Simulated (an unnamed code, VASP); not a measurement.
Given: the input of a run of VASP 6.6.1 on Al3Pd.

Contents of INCAR:

```
SYSTEM = Al3Pd
  ALGO = Normal
  EDIFF = 1E-7
  ENCUT = 520
  GGA = PS
  ISIF = 2
  ISMEAR = -1
  LASPH = .TRUE.
  LCHARG = .FALSE.
  LREAL = .FALSE.
  LWAVE = .FALSE.
  NBANDS = 18
  NELM = 100
  PREC = Accurate
  SIGMA = 0.05
```

Contents of KPOINTS:

```
k-points
0
G
  7 7 7
  0 0 0
```

File POSCAR:

```
Al3Pd
1.0
    3.9469100000      0.0000000000      0.0000000000
    0.0000000000      3.9469100000      0.0000000000
    0.0000000000      0.0000000000      3.9469100000
Pd Al
1 3
Direct
   -0.0007550000      0.0004670000      0.0021640000
    0.4863710000      0.4926000000      0.0202370000
    0.4896700000      0.0045960000      0.4987390000
   -0.0025780000      0.5034160000      0.5031430000
```

Potentials or basis: VASP PAW PBE potentials, release 64 (Pd, Al).

Command:

```console
$ cat potpaw_PBE.64/Pd/POTCAR potpaw_PBE.64/Al/POTCAR > POTCAR
$ mpirun -np 1 vasp_std > vasp.out
```

Problem. Translate it to the unnamed code. Potentials there: unnamed-code PAW.

Solution. As run (the cutoff follows the program's own potentials):

File input.yaml:

```yaml
crystal:
  lattice:
    - [3.94691, 0.0, 0.0]
    - [0.0, 3.94691, 0.0]
    - [0.0, 0.0, 3.94691]
  atoms:
    - { symbol: Pd, position: [-0.000755, 0.000467, 0.002164] }
    - { symbol: Al, position: [0.486371, 0.4926, 0.020237] }
    - { symbol: Al, position: [0.48967, 0.004596, 0.498739] }
    - { symbol: Al, position: [-0.002578, 0.503416, 0.503143] }
hamiltonian:
  xc: pbesol
  pseudopotentials: { kind: paw }
kpoints:
  mp_grid: { grid: [7, 7, 7] }
scf:
  occupations: { method: fermi_dirac, width: 0.05 }
output:
  forces: true
  stress: true
  eigenvalues: true
```

Potentials or basis: unnamed-code PAW.

Command:

```console
$ dft run input.yaml --threads 1 --pin off --max-ram 3584MiB --backend cpu --events-out ev --progress --plain --runs-dir out
```

Both were run:

|  | VASP | unnamed code | unnamed code less VASP |
| --- | --- | --- | --- |
| gap on the k mesh at the Fermi level (eV) | none | none | - |
| pressure (GPa) | -1.6 | -1.6 | -0.05 |
| largest component of the traceless stress (GPa) | 0.19 | 0.19 | -0.001 |
| rms of the force components (eV/Å) | 0.221 | 0.220 | -0.0014 |

Atom by atom the forces differ by 0.001 eV/Å (rms over components). A gap of «none» marks a metal or a gap that the smearing closes. The two sets of potentials don't hold the same shells in valence.

Caveats: the PAW data sets were made with another functional, which shifts forces and pressure a little (VASP); the PAW data sets come from PBE, with cores solved anew for the run's functional, which leaves a small shift of forces and pressure (unnamed code).

How long it took:

- unnamed code: 9.9 s of wall time on 1 thread of an Intel Xeon at 2.3 GHz, started by `dft run input.yaml --threads 1 --pin off --max-ram 3584MiB --backend cpu --events-out ev --progress --plain --runs-dir out`.

Each time is that of a single run on a host shared with other jobs, which can slow it. A time includes anything else that the run computed. The unnamed code was a development build.
